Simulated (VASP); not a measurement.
# VRu (P4/mmm) in VASP: single point with PBEsol

Aim: the single point of VRu with PBEsol.

Everything below comes from runs of VASP 6.6.1. Logs are shortened: lines on timing, memory, paths and dates and some standing lists are left out, and cuts for length are marked.

### Step 1. Starting point

Symmetry: P4/mmm, No. 123, tetragonal system. Conventional cell: a = 2.960 Å, b = 2.960 Å, c = 3.090 Å, α = 90.00°, β = 90.00°, γ = 90.00°. V (site symmetry 4/mmm) is surrounded by 8 Ru at 2.60 Å and 4 V at 2.96 Å. Ru (site symmetry 4/mmm) is surrounded by 8 V at 2.60 Å and 4 Ru at 2.96 Å.

### Step 2. Single point, PBEsol, collinear spin, typed start

Input file INCAR:

```
SYSTEM = VRu
  PREC = Accurate
  ENCUT = 520
  EDIFF = 1E-6
  ISMEAR = 0
  SIGMA = 0.1
  LREAL = .FALSE.
  LASPH = .TRUE.
  NELM = 150
  ALGO = Normal
  ISIF = 2
  LWAVE = .FALSE.
  LCHARG = .FALSE.
  ISPIN = 2
  MAGMOM = 2 0
  LORBIT = 11
  LMAXMIX = 4
  GGA = PS
  NBANDS = 24
```

Input file KPOINTS:

```
Automatic mesh
0
G
  6 6 6
  0 0 0
```

Input file POSCAR:

```
VRu
1.0
    2.9600000000      0.0000000000      0.0000000000
    0.0000000000      2.9600000000      0.0000000000
    0.0000000000      0.0000000000      3.0900000000
V Ru
1 1
Direct
    0.5000000000      0.5000000000      0.5000000000
    0.0000000000      0.0000000000      0.0000000000
```

Potentials or basis: VASP PAW PBE potentials, release 64 (V_sv, Ru_pv).

Run with:

```bash
> cat potpaw_PBE.64/V_sv/POTCAR potpaw_PBE.64/Ru_pv/POTCAR > POTCAR
> mpirun -np 1 vasp_std > vasp.out
```

OUTCAR:

```text
SYSTEM = VRu
   PREC = Accurate
   ENCUT = 520
   EDIFF = 1E-6
   ISMEAR = 0
   LREAL = .FALSE.
   LASPH = .TRUE.
   NELM = 150
   ISIF = 2
   ISPIN = 2
   LORBIT = 11
   GGA = PS

 ion  position               nearest neighbor table
   1  0.500  0.500  0.500-   2 2.60   2 2.60   2 2.60   2 2.60   2 2.60   2 2.60   2 2.60   2 2.60

   2  0.000  0.000  0.000-   1 2.60   1 2.60   1 2.60   1 2.60   1 2.60   1 2.60   1 2.60   1 2.60

  LATTYP: Found a simple tetragonal cell.
 ALAT       =     2.9600000000
 C/A-ratio  =     1.0439189189

  Lattice vectors:

 A1 = (   2.9600000000,   0.0000000000,   0.0000000000)
 A2 = (   0.0000000000,   2.9600000000,   0.0000000000)
 A3 = (   0.0000000000,   0.0000000000,   3.0900000000)

Analysis of symmetry for initial positions (statically):
=====================================================================
 Subroutine PRICEL returns:
 Original cell was already a primitive cell.

 Routine SETGRP: Setting up the symmetry group for a
 simple tetragonal supercell.

 Subroutine GETGRP returns: Found 16 space group operations
 (whereof 16 operations were pure point group operations)
 out of a pool of 16 trial point group operations.

The static configuration has the point symmetry D_4h.

Analysis of symmetry for dynamics (positions and initial velocities):
=====================================================================
 Subroutine PRICEL returns:
 Original cell was already a primitive cell.

 Routine SETGRP: Setting up the symmetry group for a
 simple tetragonal supercell.

 Subroutine GETGRP returns: Found 16 space group operations
 (whereof 16 operations were pure point group operations)
 out of a pool of 16 trial point group operations.

The dynamic configuration has the point symmetry D_4h.

Analysis of structural, dynamic, and magnetic symmetry:
=====================================================================
 Subroutine PRICEL returns:
 Original cell was already a primitive cell.

 Routine SETGRP: Setting up the symmetry group for a
 simple tetragonal supercell.

 Subroutine GETGRP returns: Found 16 space group operations
 (whereof 16 operations were pure point group operations)
 out of a pool of 16 trial point group operations.

The overall configuration has the point symmetry D_4h.

 Subroutine INISYM returns: Found 16 space group operations
 (whereof 16 operations are pure point group operations),
 and found     1 'primitive' translations

----------------------------------------------------------------------------------------

                                     Primitive cell

  volume of cell :      27.0733

  direct lattice vectors                    reciprocal lattice vectors
     2.960000000  0.000000000  0.000000000     0.337837838  0.000000000  0.000000000
     0.000000000  2.960000000  0.000000000     0.000000000  0.337837838  0.000000000
     0.000000000  0.000000000  3.090000000     0.000000000  0.000000000  0.323624595

  length of vectors
     2.960000000  2.960000000  3.090000000     0.337837838  0.337837838  0.323624595

  position of ions in fractional coordinates (direct lattice)
     0.500000000  0.500000000  0.500000000
     0.000000000  0.000000000  0.000000000

  ion indices of the primitive-cell ions
   primitive index   ion index
                 1           1
                 2           2

----------------------------------------------------------------------------------------

 KPOINTS: Automatic mesh

Automatic generation of k-mesh.
 Grid dimensions read from file:
 generate k-points for:    6    6    6

 Generating k-lattice:

  Cartesian coordinates                     Fractional coordinates (reciprocal lattice)
     0.056306306  0.000000000  0.000000000     0.166666667  0.000000000  0.000000000
     0.000000000  0.056306306  0.000000000     0.000000000  0.166666667  0.000000000
     0.000000000  0.000000000  0.053937433     0.000000000  0.000000000  0.166666667

  Length of vectors
     0.056306306  0.056306306  0.053937433

  Shift w.r.t. Gamma in fractional coordinates (k-lattice)
     0.000000000  0.000000000  0.000000000

 Subroutine IBZKPT returns following result:
 ===========================================

 Found     40 irreducible k-points:

 Following reciprocal coordinates:
            Coordinates               Weight
  0.000000  0.000000  0.000000      1.000000
  0.166667  0.000000  0.000000      4.000000
  0.333333  0.000000  0.000000      4.000000
  0.500000  0.000000  0.000000      2.000000
  0.166667  0.166667  0.000000      4.000000
  0.333333  0.166667  0.000000      8.000000
[... 16 lines left out ...]
  0.333333  0.000000  0.333333      8.000000
  0.500000  0.000000  0.333333      4.000000
 [... further k-points ...]
   k-points           NKPTS =     40   k-points in BZ     NKDIM =     40   number of bands    NBANDS=     24
   number of dos      NEDOS =    301   number of ions     NIONS =      2
   total plane-waves  NPLWV =  13824
   dimension x,y,z NGX =    24 NGY =   24 NGZ =   24
   dimension x,y,z NGXF=    48 NGYF=   48 NGZF=   48
   ions per type =               1   1
   NGX,Y,Z   is equivalent  to a cutoff of  13.48, 13.48, 12.91 a.u.
   NGXF,Y,Z  is equivalent  to a cutoff of  26.96, 26.96, 25.82 a.u.
 SYSTEM =  VRu
   PREC   = accura    normal or accurate (medium, high low for compatibility)
   ISTART =      0    job   : 0-new  1-cont  2-samecut
   ICHARG =      2    charge: 1-file 2-atom 10-const
   ISPIN  =      2    spin polarized calculation?
   LNONCOLLINEAR =      F non collinear calculations
   LSORBIT =      F    spin-orbit coupling
   LASPH  =      T    aspherical Exc in radial PAW
   ENCUT  =  520.0 eV  38.22 Ry    6.18 a.u.   5.50  5.50  5.75*2*pi/ulx,y,z
   NELM   =    150;   NELMIN=  2; NELMDL= -5     # of ELM steps
   EDIFF  = 0.1E-05   stopping-criterion for ELM
   LREAL  =      F    real-space projection
   EDIFFG = 0.1E-04   stopping-criterion for IOM
   NSW    =      0    number of steps for IOM
   IBRION =     -1    ionic relax: 0-MD 1-quasi-New 2-CG
   NFREE  =      0    steps in history (QN), initial steepest desc. (CG)
   ISIF   =      2    stress and relaxation
   ISYM   =      2    0-nonsym 1-usesym 2-fastsym
   POTIM  = 0.5000    time-step for ionic-motion
   TEBEG  =    0.0;   TEEND  =   0.0 temperature during run
   PSTRESS=    0.0 pullay stress
   NELECT =      27.0000    total number of electrons
   NUPDOWN=      -1.0000    fix difference up-down
   EMIN   =  10.00;   EMAX   =-10.00  energy-range for DOS
   EFERMI =   0.00;   METHOD = LEGACY
   ISMEAR =     0;   SIGMA  =   0.10  broadening in eV -4-tet -1-fermi 0-gaus
   EFERMI_NEDOS =   21; number of points for ismear=-14 and -15
   IALGO  =     38    algorithm
   IMIX   =      4    mixing-type and parameters
     AMIX     =   0.40;   BMIX     =  1.00
     AMIX_MAG =   1.60;   BMIX_MAG =  1.00
  volume/ion in A,a.u.               =      13.54        91.35
  Fermi-wavevector in a.u.,A,eV,Ry     =   1.635619  3.090872 36.398975  2.675249
  Thomas-Fermi vector in A             =   2.727062
   LORBIT       =     11    0 simple, 1 ext, 2 COOP (PROOUT), +10 PAW based schemes
   GGA     = PS    functional components
   LHFCALC =     F    Hartree Fock is set to
   AEXX    =    0.0000 exact exchange contribution
   IVDW    =     0    specifies the selected vdW correction
   LEPSILON=     F    determine dielectric tensor
   LRPA    =     F    only Hartree local field effects (RPA)
 spin polarized calculation
 Gauss-broadening in eV      SIGMA  =   0.10
  energy-cutoff  :      520.00
  volume of cell :       27.07
 maximum number of plane-waves:       746
 NGX is ok and might be reduce to    24
   NGX = 11   NGY = 11   NGZ = 11

 number of electron      27.0000004 magnetization       0.0024242

 Free energy of the ion-electron system (eV)
  ---------------------------------------------------
  ext. energy  EPLUGINS =         0.00000000
  ---------------------------------------------------
  free energy    TOTEN  =       -20.21844846 eV

  energy without entropy =      -20.20330826  energy(sigma->0) =      -20.21087836

 E-fermi :  11.7481     XC(G=0): -13.6786

 val. band max:       11.7468343657   @ k =   0.1667   0.0000   0.3333
 cond. band min:      11.7725783943   @ k =   0.3333   0.0000   0.0000
 fundamental gap:      0.0257440286
 Fermi energy:        11.7480619124

 spin component 1

 k-point     1 :       0.0000    0.0000    0.0000
  band No.  band energies     occupation
      1     -52.8274      1.00000
      2     -31.3936      1.00000
      3     -31.3231      1.00000
      4     -31.3231      1.00000
      5     -26.6714      1.00000
      6     -26.6618      1.00000
[... 16 lines left out ...]
     23      28.9757      0.00000
     24      29.3886      0.00000

 k-point     2 :       0.1667    0.0000    0.0000
  band No.  band energies     occupation
      1     -52.8233      1.00000
      2     -31.3832      1.00000
      3     -31.3726      1.00000
      4     -31.3139      1.00000
      5     -26.7171      1.00000
      6     -26.6765      1.00000
[... 16 lines left out ...]
     23      28.2494      0.00000
     24      29.5511      0.00000

 k-point     3 :       0.3333    0.0000    0.0000
  band No.  band energies     occupation
      1     -52.8151      1.00000
      2     -31.4706      1.00000
      3     -31.3621      1.00000
      4     -31.2956      1.00000
      5     -26.8263      1.00000
      6     -26.6866      1.00000
[... 16 lines left out ...]
     23      27.3690      0.00000
     24      28.6364      0.00000
[... 514 lines left out ...]
 k-point    23 :       0.3333    0.0000    0.3333
  band No.  band energies     occupation
      1     -52.8068      1.00000
      2     -31.4954      1.00000
      3     -31.4729      1.00000
      4     -31.2830      1.00000
      5     -26.7931      1.00000
      6     -26.7416      1.00000
[... 16 lines left out ...]
     23      27.4301      0.00000
     24      27.7659      0.00000

 k-point    24 :       0.5000    0.0000    0.3333
  band No.  band energies     occupation
      1     -52.8020      1.00000
      2     -31.5431      1.00000
      3     -31.4871      1.00000
      4     -31.2769      1.00000
      5     -26.8217      1.00000
      6     -26.7346      1.00000
[... 16 lines left out ...]
     23      26.6149      0.00000
     24      27.0868      0.00000

 [... further k-points ...]

 spin component 2

 k-point     1 :       0.0000    0.0000    0.0000
  band No.  band energies     occupation
      1     -52.8251      1.00000
      2     -31.3936      1.00000
      3     -31.3232      1.00000
      4     -31.3232      1.00000
      5     -26.6693      1.00000
      6     -26.6595      1.00000
[... 16 lines left out ...]
     23      28.9763      0.00000
     24      29.3890      0.00000

 k-point     2 :       0.1667    0.0000    0.0000
  band No.  band energies     occupation
      1     -52.8210      1.00000
      2     -31.3831      1.00000
      3     -31.3726      1.00000
      4     -31.3140      1.00000
      5     -26.7147      1.00000
      6     -26.6743      1.00000
[... 16 lines left out ...]
     23      28.2501      0.00000
     24      29.5517      0.00000

 k-point     3 :       0.3333    0.0000    0.0000
  band No.  band energies     occupation
      1     -52.8129      1.00000
      2     -31.4706      1.00000
      3     -31.3621      1.00000
      4     -31.2956      1.00000
      5     -26.8240      1.00000
      6     -26.6845      1.00000
[... 16 lines left out ...]
     23      27.3697      0.00000
     24      28.6370      0.00000
[... 514 lines left out ...]
 k-point    23 :       0.3333    0.0000    0.3333
  band No.  band energies     occupation
      1     -52.8045      1.00000
      2     -31.4954      1.00000
      3     -31.4729      1.00000
      4     -31.2830      1.00000
      5     -26.7908      1.00000
      6     -26.7394      1.00000
[... 16 lines left out ...]
     23      27.4305      0.00000
     24      27.7663      0.00000

 k-point    24 :       0.5000    0.0000    0.3333
  band No.  band energies     occupation
      1     -52.7998      1.00000
      2     -31.5432      1.00000
      3     -31.4870      1.00000
      4     -31.2769      1.00000
      5     -26.8194      1.00000
      6     -26.7325      1.00000
[... 16 lines left out ...]
     23      26.6152      0.00000
     24      27.0872      0.00000

 [... further k-points ...]
[... 5 lines left out ...]
  --------------------------------------------------------------------------------------
  -------------------------------------------------------------------------------------
  Total       -1.2419666     -1.2419666     -1.5450471      0.0000000      0.0000000      0.0000000
  in kB      -73.4985184    -73.4985184    -91.4345672      0.0000000      0.0000000      0.0000000
  external PRESSURE =     -79.4772013 kB  Pullay stress =       0.0000000 kB

 VOLUME and BASIS-vectors are now :
 -----------------------------------------------------------------------------
  energy-cutoff  :      520.00
  volume of cell :       27.07
      direct lattice vectors                 reciprocal lattice vectors
     2.960000000  0.000000000  0.000000000     0.337837838  0.000000000  0.000000000
     0.000000000  2.960000000  0.000000000     0.000000000  0.337837838  0.000000000
     0.000000000  0.000000000  3.090000000     0.000000000  0.000000000  0.323624595

 POSITION                                       TOTAL-FORCE (eV/Angst)
 -----------------------------------------------------------------------------------
      1.48000      1.48000      1.54500         0.000000      0.000000      0.000000
      0.00000      0.00000      0.00000         0.000000      0.000000      0.000000
 -----------------------------------------------------------------------------------
    total drift:                                0.000000      0.000000     -0.000000

  FREE ENERGIE OF THE ION-ELECTRON SYSTEM (eV)
  ---------------------------------------------------
  free  energy   TOTEN  =       -20.2184484561 eV

  energy  without entropy=      -20.2033082567  energy(sigma->0) =      -20.21087836

 total charge

# of ion       s       p       d       tot
------------------------------------------
    1        2.331   6.260   2.991  11.582
    2        0.408   6.298   5.993  12.699
--------------------------------------------------
tot          2.739  12.557   8.984  24.281

 magnetization (x)

# of ion       s       p       d       tot
------------------------------------------
    1        0.000   0.000   0.002   0.002
    2        0.000   0.000  -0.000  -0.000
--------------------------------------------------
tot          0.000   0.000   0.002   0.002
```

Run time: 27 s. Hardware: 1 thread of Intel Xeon Platinum 8559C (Emerald Rapids), shared host; peak memory 0.17 GiB.

What came out:

```yaml
Free_energy: -20.2184 eV
Pressure: -7.9 GPa
Band_gap_on_the_k_mesh: none (metal or under the smearing width)
Net_moment: 0.00 μB per cell
Valence_electrons_inside_the_program's_atomic_spheres: V 11.58; Ru 12.70
```

Stress tensor (GPa, compression positive):
```
-7.35  0.00  0.00
 0.00 -7.35  0.00
 0.00  0.00 -9.14
```

Caveat: the PAW data sets were made with another functional, which shifts forces and pressure a little.
